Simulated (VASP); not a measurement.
## Dynamics of Cs2PdCl4 at finite temperature

Wanted: temperature and structure of Cs2PdCl4 along a short trajectory. The start is a cell from a database of measured crystal structures.

Main program and level: VASP 6.6.1; PBEsol; plane waves and PAW (Cs_sv, Pd, Cl).

Report form: the programs' logs are mostly left out.

## Step 1: Set-up

The structure is tetragonal, space group P4/mmm (No. 123). Conventional cell: a = 7.416 Å, b = 7.416 Å, c = 4.679 Å, α = 90.00°, β = 90.00°, γ = 90.00°. Nearest to Cs lie 8 Cl at 3.53 Å. Nearest to Pd lie 4 Cl at 2.32 Å. Nearest to Cl lie 1 Pd at 2.32 Å and 4 Cs at 3.53 Å. Farther neighbours and most contacts between anions are not listed.

As a file:

```xyz
7
Lattice="7.4158 0.0000 0.0000 0.0000 7.4158 0.0000 0.0000 0.0000 4.6792" Properties=species:S:1:pos:R:3 pbc="T T T"
Cs    3.7079    0.0000    2.3396
Cs    0.0000    3.7079    2.3396
Pd    0.0000    0.0000    0.0000
Cl    1.6389    5.7769    0.0000
Cl    5.7769    5.7769    0.0000
Cl    5.7769    1.6389    0.0000
Cl    1.6389    1.6389    0.0000
```

## Step 2: Relax the host

The later steps need the crystal at this functional's own lattice; a raised cutoff keeps the stress reliable while the cell changes.

Contents of INCAR:

```
SYSTEM = Cs2PdCl4
PREC = Accurate
ENCUT = 350
EDIFF = 1E-06
NELM = 120
ISMEAR = 0
SIGMA = 0.1
LREAL = .FALSE.
ALGO = Normal
GGA = PS
NBANDS = 35
LORBIT = 11
LWAVE = .FALSE.
LCHARG = .FALSE.
KPAR = 4
IBRION = 2
NSW = 40
ISIF = 3
EDIFFG = -0.02
POTIM = 0.4
```

Contents of POSCAR:

```
Cs2PdCl4
1.0
    7.4158000000      0.0000000000      0.0000000000
    0.0000000000      7.4158000000      0.0000000000
    0.0000000000      0.0000000000      4.6792000000
Cs Pd Cl
2 1 4
Direct
    0.5000000000      0.0000000000      0.5000000000
    0.0000000000      0.5000000000      0.5000000000
    0.0000000000      0.0000000000      0.0000000000
    0.2210000000      0.7790000000      0.0000000000
    0.7790000000      0.7790000000      0.0000000000
    0.7790000000      0.2210000000      0.0000000000
    0.2210000000      0.2210000000      0.0000000000
```

Contents of KPOINTS:

```
Automatic mesh
0
Gamma
3 3 4
0 0 0
```

Potentials, in the order of the species: Cs_sv, Pd and Cl (PBE family, release 64).

Started as:

```bash
mpirun -np 4 vasp_std
```

It took 69 s on 4 MPI ranks of AMD EPYC 7R43, shared host; peak memory 0.96 GiB; 4.5 min of CPU time.

The gap is read on the k-mesh alone, so it is an upper bound where the band edges lie off the mesh. The PAW data sets were made with PBE, which is usual practice but a small mismatch for other functionals. The run keeps the 16 symmetry operations of its start, so it cannot find a distortion of lower symmetry.

Step by step:

```
step  energy less that of the first step (eV)  largest force (eV/Å)  pressure (GPa)  volume (Å³)
   1                                   0.0000                0.2487           -0.74       257.33
   2                                  -0.0159                0.0666            0.03       252.28
   3                                  -0.0163                0.0263           -0.07       252.88
   4                                  -0.0168                0.0201           -0.05       252.36
   5                                  -0.0177                0.0008           -0.01       250.80
```

| conventional cell, symmetrised | before | after | change |
| --- | --- | --- | --- |
| a (Å) | 7.416 | 7.358 | -0.8 % |
| b (Å) | 7.416 | 7.358 | -0.8 % |
| c (Å) | 4.679 | 4.633 | -1.0 % |
| volume (Å³/atom) | 36.76 | 35.83 | -2.5 % |

Final coordinates:

```xyz
7
Lattice="7.3575 0.0000 0.0000 0.0000 7.3575 0.0000 0.0000 0.0000 4.6330" Properties=species:S:1:pos:R:3 pbc="T T T"
Cs    3.6788    0.0000    2.3165
Cs    0.0000    3.6788    2.3165
Pd    0.0000    0.0000    0.0000
Cl    1.6224    5.7351    0.0000
Cl    5.7351    5.7351    0.0000
Cl    5.7351    1.6224    0.0000
Cl    1.6224    1.6224    0.0000
```

A gap read on the k-mesh alone can miss the band edges.

Numbers from this step:

| Property | Result |
| --- | --- |
| electronic cycles | 46 |
| electrons | 56 |
| free energy (TOTEN) | -25.73 eV |
| Fermi energy | 0.2825 eV |
| labelled metallic, from the levels on this mesh | no |
| gap on the k-mesh | 1.910 eV |
| least direct gap on the k-mesh | 1.910 eV |

The run ended after 5 ionic steps, 0.018 eV below its first step, once forces and stress met EDIFFG = -0.02.

## Step 3: Molecular dynamics

System of this step: Cs2PdCl4. Symmetry: P4/mmm, No. 123, tetragonal system. The conventional cell has a = 7.358 Å, b = 7.358 Å, c = 4.633 Å, α = 90.00°, β = 90.00°, γ = 90.00°. Cs has 8 Cl at 3.50 Å nearest. Nearest to Pd lie 4 Cl at 2.29 Å. Nearest to Cl lie 1 Pd at 2.29 Å and 4 Cs at 3.50 Å. Farther neighbours and most contacts between anions are not listed.

Few k-points, a looser threshold and, at fixed cell, a modest cutoff make many steps affordable, at some cost in the accuracy of forces and more in that of pressure. The electronic smearing is set to the highest ionic temperature of the stage, and to no less than 300 K.

Contents of INCAR:

```
SYSTEM = Cs2PdCl4
PREC = Normal
ENCUT = 230
EDIFF = 1E-04
NELM = 120
ISMEAR = -1
SIGMA = 0.1723
LREAL = Auto
ALGO = VeryFast
GGA = PS
LWAVE = .FALSE.
LCHARG = .FALSE.
NCORE = 4
IBRION = 0
NSW = 250
POTIM = 2
TEBEG = 2000
TEEND = 2000
ISYM = 0
ISIF = 2
NELMIN = 4
MAXMIX = 40
NBLOCK = 1
RANDOM_SEED = 205121 0 0
NWRITE = 1
MDALGO = 5
CSVR_PERIOD = 20
```

Contents of POSCAR:

```
Cs2PdCl4
1.0
    7.3575368687      7.3575368687      0.0000000000
   -7.3575368687      7.3575368687      0.0000000000
    0.0000000000      0.0000000000      9.2659298806
Cs Pd Cl
8 4 16
Direct
    0.2500000000      0.7500000000      0.2500000000
    0.2500000000      0.7500000000      0.7500000000
    0.7500000000      0.2500000000      0.2500000000
    0.7500000000      0.2500000000      0.7500000000
    0.2500000000      0.2500000000      0.2500000000
    0.2500000000      0.2500000000      0.7500000000
    0.7500000000      0.7500000000      0.2500000000
    0.7500000000      0.7500000000      0.7500000000
    0.0000000000      0.0000000000      0.0000000000
    0.0000000000      0.0000000000      0.5000000000
    0.5000000000      0.5000000000      0.0000000000
    0.5000000000      0.5000000000      0.5000000000
    0.5000000000      0.2794928341      0.0000000000
    0.5000000000      0.2794928341      0.5000000000
    0.0000000000      0.7794928341      0.0000000000
    0.0000000000      0.7794928341      0.5000000000
    0.7794928341      0.0000000000      0.0000000000
    0.7794928341      0.0000000000      0.5000000000
    0.2794928341      0.5000000000      0.0000000000
    0.2794928341      0.5000000000      0.5000000000
    0.5000000000      0.7205071659      0.0000000000
    0.5000000000      0.7205071659      0.5000000000
    0.0000000000      0.2205071659      0.0000000000
    0.0000000000      0.2205071659      0.5000000000
    0.2205071659      0.0000000000      0.0000000000
    0.2205071659      0.0000000000      0.5000000000
    0.7205071659      0.5000000000      0.0000000000
    0.7205071659      0.5000000000      0.5000000000
```

Contents of KPOINTS:

```
Automatic mesh
0
Gamma
1 1 1
0 0 0
```

Started as:

```bash
mpirun -np 4 vasp_gam
```

The job ended after 9.2 min (4 MPI ranks; peak memory 0.49 GiB).

The trajectory, sampled:

```
time (fs)  T (K)  potential (meV/atom)
      2.0   2138                   0.0
     36.0   1704                 100.6
     68.0   2183                 203.2
    102.0   2054                 230.4
    134.0   1817                 226.2
    168.0   1813                 264.1
    202.0   1716                 275.9
    234.0   2292                 309.7
    268.0   2069                 313.2
    300.0   1968                 352.5
    334.0   2092                 287.3
    368.0   1664                 339.5
    400.0   2514                 287.7
    434.0   2159                 332.2
    466.0   2137                 378.4
    500.0   2669                 335.8
```

Mean square displacement at the end: Cs 3.9 Å², Pd 0.83 Å², Cl 1.9 Å².

Positions (Å) and forces (eV/Å) at 500.0 fs:

```xyz
28
Lattice="7.358 7.358 0.000 -7.358 7.358 0.000 0.000 0.000 9.266" Properties=species:S:1:pos:R:3:forces:R:3 pbc="T T T"
Cs   -3.402   11.102    1.897    0.037   -0.267   -0.009
Cs   -3.357    7.904    6.599    0.135   -0.384    0.175
Cs    5.019    7.539    2.961   -0.218   -0.396   -0.453
Cs    3.026    5.742    7.172    1.597   -1.036    0.330
Cs   -2.358    4.038    1.917    0.699    0.646    0.288
Cs   -1.117    2.909    6.889    0.567    0.941    0.528
Cs    1.475    9.917    2.522   -0.240    0.161   -0.648
Cs   -0.091   10.757    6.654    0.466   -0.034    0.258
Pd   -0.143    0.811    0.264    0.127   -1.033    0.758
Pd   -6.535    6.835    4.466    0.675   -0.174    0.438
Pd   -0.752    7.554    9.254    1.114   -2.044   -0.430
Pd    0.364    6.421    4.632    2.901   -1.117    0.616
Cl    0.310    5.562    0.283   -0.832   -0.331    0.535
Cl    2.484    4.815    4.410   -1.133    0.134   -0.258
Cl   -5.507    7.029    0.503   -1.152    0.890   -0.246
Cl   -4.272    5.768    3.739   -1.569    0.642    0.519
Cl   -0.864   12.992    0.314   -0.319    0.993   -0.276
Cl   -0.111   12.284    3.931   -0.917   -0.936   -0.601
Cl   -2.907    6.865    0.548    1.138   -0.191    0.139
Cl   -1.554    5.450    5.366    0.198   -0.135   -0.612
Cl   -1.726    9.482    8.989   -0.399    1.728   -0.165
Cl   -0.757    8.145    4.277   -2.047    2.267   -0.486
Cl    4.851    9.002    9.252    0.251   -0.762    0.280
Cl    6.361    7.696    5.660   -0.074   -1.910   -0.347
Cl    0.928    2.898    1.095   -0.681   -1.374   -0.457
Cl   -5.837    8.809    5.069    0.934    1.444   -0.321
Cl    1.237    7.624    7.953   -1.633    2.768    0.755
Cl    2.146    8.083    4.924    0.355   -0.474   -0.262
```

This step gave:

- electronic cycles: 1027
- electrons: 224
- mean temperature over the second half: 2120 K
- mean potential energy over the second half: -3.312 eV/atom

The pair distribution g(r) has structure finer than the step of the table below, so its rows give means over 0.25 Å, whole bins alone (the curve runs from 0.0429 to 5.96 Å). Peaks (Å: height): Cl-Cl 3.471: 1.96, 5.700: 1.28; Cl-Cs 3.129: 3.21, 3.557: 2.52; Cl-Pd 2.271: 8.20, 5.529: 1.58; Cs-Cs 3.986: 1.37, 4.671: 1.29, 4.843: 1.78, 5.357: 1.68; Cs-Pd 3.729: 3.14, 4.071: 2.74, 4.586: 2.34, 5.100: 1.64.

Second half of the stage. Table of pair distribution g(r) by r; means over each step:

```
r (Å)   Cl-Cl   Cl-Cs  Cl-Pd   Cs-Cs  Cs-Pd  Pd-Pd
 1.75       0       0      0       0      0      0
 2.00       0       0   1.32       0      0      0
 2.25       0       0   6.95       0      0      0
 2.50  0.0427  0.0260   4.69       0      0      0
 2.75   0.476   0.420   1.17       0      0      0
 3.00   0.922    2.00  0.144  0.0306      0      0
 3.25    1.67    2.77      0   0.369  0.382      0
 3.50    1.67    2.20  0.245   0.586   1.63      0
 3.75   0.915    1.67  0.275   0.796   2.49  0.511
 4.00   0.761    1.09  0.423   0.843   2.15   1.23
 4.25   0.759   0.865  0.508   0.482   1.85  0.527
 4.50   0.812   0.591  0.528   0.876   1.39  0.425
 4.75   0.905   0.695  0.772    1.32   1.74   1.55
 5.00   0.977   0.746   1.07    1.45   1.46   1.59
 5.25    1.05   0.840   1.16    1.24   1.17  0.149
 5.50    1.08   0.925   1.34    1.20  0.885  0.842
 5.75    1.17   0.899  0.974    1.03  0.741  0.312
```

Beyond half the shortest lattice vector, 4.6 Å, g(r) counts periodic images.

From every step, with the plain mean of all displacements taken off; figures from the saved frames alone differ a little. Mean square displacement against time:

```csv
time (fs),Cs (Å²),Pd (Å²),Cl (Å²)
10,0.0037,0.0049,0.0139
20,0.0159,0.0175,0.0540
30,0.0356,0.0307,0.106
40,0.0645,0.0455,0.167
50,0.106,0.0696,0.236
60,0.164,0.109,0.309
70,0.237,0.165,0.374
80,0.318,0.227,0.423
90,0.408,0.288,0.463
100,0.512,0.343,0.502
110,0.620,0.387,0.539
120,0.739,0.421,0.578
130,0.872,0.451,0.622
140,1.00,0.477,0.661
150,1.15,0.499,0.694
160,1.31,0.51,0.722
170,1.47,0.502,0.753
180,1.63,0.484,0.785
190,1.78,0.468,0.809
200,1.94,0.457,0.829
210,2.08,0.451,0.844
220,2.23,0.448,0.860
230,2.37,0.444,0.884
240,2.51,0.429,0.924
250,2.65,0.410,0.975
260,2.77,0.399,1.02
270,2.88,0.401,1.05
280,2.99,0.411,1.08
290,3.10,0.431,1.10
300,3.20,0.457,1.12
310,3.29,0.482,1.14
320,3.37,0.501,1.15
330,3.43,0.513,1.16
340,3.49,0.524,1.19
350,3.55,0.539,1.23
360,3.59,0.561,1.29
370,3.63,0.592,1.34
380,3.65,0.635,1.38
390,3.67,0.687,1.41
400,3.69,0.747,1.44
410,3.71,0.807,1.47
420,3.72,0.862,1.49
430,3.75,0.909,1.50
440,3.78,0.940,1.51
450,3.82,0.948,1.54
460,3.86,0.939,1.58
470,3.90,0.916,1.64
480,3.93,0.882,1.72
490,3.96,0.847,1.80
```

## Step 4: What came out

```yaml
stage_1_csvr_2000_to_2000_k: mean temperature over the second half 2120 K
```

What this shows: Over the second half of the last stage the temperature averages 2120 K, against a target of 2000 K at its end. The stage lasts 498 fs, and over its second half the mean square displacements average 3.5 Å² for Cs, 0.66 Å² for Pd and 1.3 Å² for Cl. In the last stage some displacements still grow at the end, so the places and amplitudes are not settled. The run is short and the cell small, so averages carry sampling noise and a crystal can overheat past its melting point. Pair distances beyond half the cell's width count periodic images.

[Lines on the potential files, build, host, timing and source positions are cut from VASP's logs without a mark.]

[Logs are printed without paths, hosts, clocks, repeated set-up lines and the standing remarks that a program may print on its own settings, such as how far it seeks lower states.]

[Hosts, paths, dates, database ids (printed as entryN), source tags and the programs' standing remarks are cut or masked in the printed files.]

[Runs that stopped without an error message from VASP are left out.]
